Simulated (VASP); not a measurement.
## CaHf: pressure against volume, fitted and tested on a withheld row

System: CaHf, 1 Hf and 1 Ca in the cell, space group P4/mmm. It takes the structure of COD entry 1522699, ZrHg (space group 123 there), with all of its atoms replaced by other elements, volume scaled by an estimate. From the study “A VASP study of CaHf (RPBE): structure first, properties next”.

Method: RPBE; plane waves and PAW (Hf_pv, Ca_sv); invented cell (VASP 6.6.1). Settings shared by all rows: PAW datasets (Hf_pv, Ca_sv), PAW release PBE 64, 8×8×5 k-mesh, ENCUT 400 eV, ISMEAR 1, SIGMA 0.2 eV. The k-sampling is coarse for a metal, so the Fermi level, pressures and the shape of the cell carry errors. All values are for a static lattice at zero temperature.

Each row is one run; the cell is scaled evenly and the fractional positions agree within 0.0002.

The table, with one value held back:

| volume (Å³/atom) | pressure (GPa) |
| --- | --- |
| 27.145 | 2.896 |
| 27.723 | 1.831 |
| 28.301 | 0.853 |
| 28.878 | -0.045 |
| 29.456 | -0.867 |
| 30.033 | ? |
| 30.611 | -2.306 |

What pressure should the row at volume = 30.033 Å³/atom hold? Fit a suitable law to the other rows.

**Law.** The bulk modulus is B = −dP/d ln V, and it changes with volume, so the pressure is fitted as a parabola in u = ln(V/28.878). In symbols, P = c0 + c1 u + c2 u², with pressure in GPa.

**Fit.** Least squares on 6 rows gives c0 = -0.044493, c1 = -43.0176 and c2 = 72.4428.

| volume (Å³/atom) | u | computed | fit | computed − fit |
| --- | --- | --- | --- | --- |
| 27.145 | -0.061887 | 2.896 | 2.8952 | 0.0008 |
| 27.723 | -0.040818 | 1.831 | 1.8321 | -0.0011 |
| 28.301 | -0.020183 | 0.853 | 0.8532 | -0.0002 |
| 28.878 | 0 | -0.045 | -0.0445 | -0.0005 |
| 29.456 | 0.019818 | -0.867 | -0.8685 | 0.0015 |
| 30.611 | 0.058279 | -2.306 | -2.3055 | -0.0005 |

At V = 28.878, where u = 0, the slope gives B = −dP/d ln V = 43 GPa. The fit crosses zero pressure at u = -0.00103, V = 28.85 Å³/atom.

Shape and fractional positions are held, so this modulus can lie above that of a cell free to relax.

**Prediction.** At volume = 30.033 Å³/atom, u = 0.039217, so the law predicts -1.6201 GPa. The computed value is -1.619 GPa, 0.0011 above the prediction (0.1 % of it). The row lies between fitted rows, so this is an interpolation. The miss is about equal to the rms residual of the fit, 0.0009.

Measured cost of this study's runs, whether or not they are used above (VASP, SCF, RPBE, CaHf, 2 atoms, k-mesh 8×8×5, cutoff 400 eV): 7 runs, 26 to 34 s each, on 1 MPI rank of AMD EPYC 7R43 (Zen 3), shared host.

[Hosts, paths, dates, database ids (printed as entryN), source tags and the programs' standing remarks are cut or masked in the printed files.]

[A measured line is paired with the nearest computed mode of its activity, which favours agreement.]

[In band tables of VASP the shares of atoms and orbitals are scaled to a sum of 1 inside the atoms' spheres.]
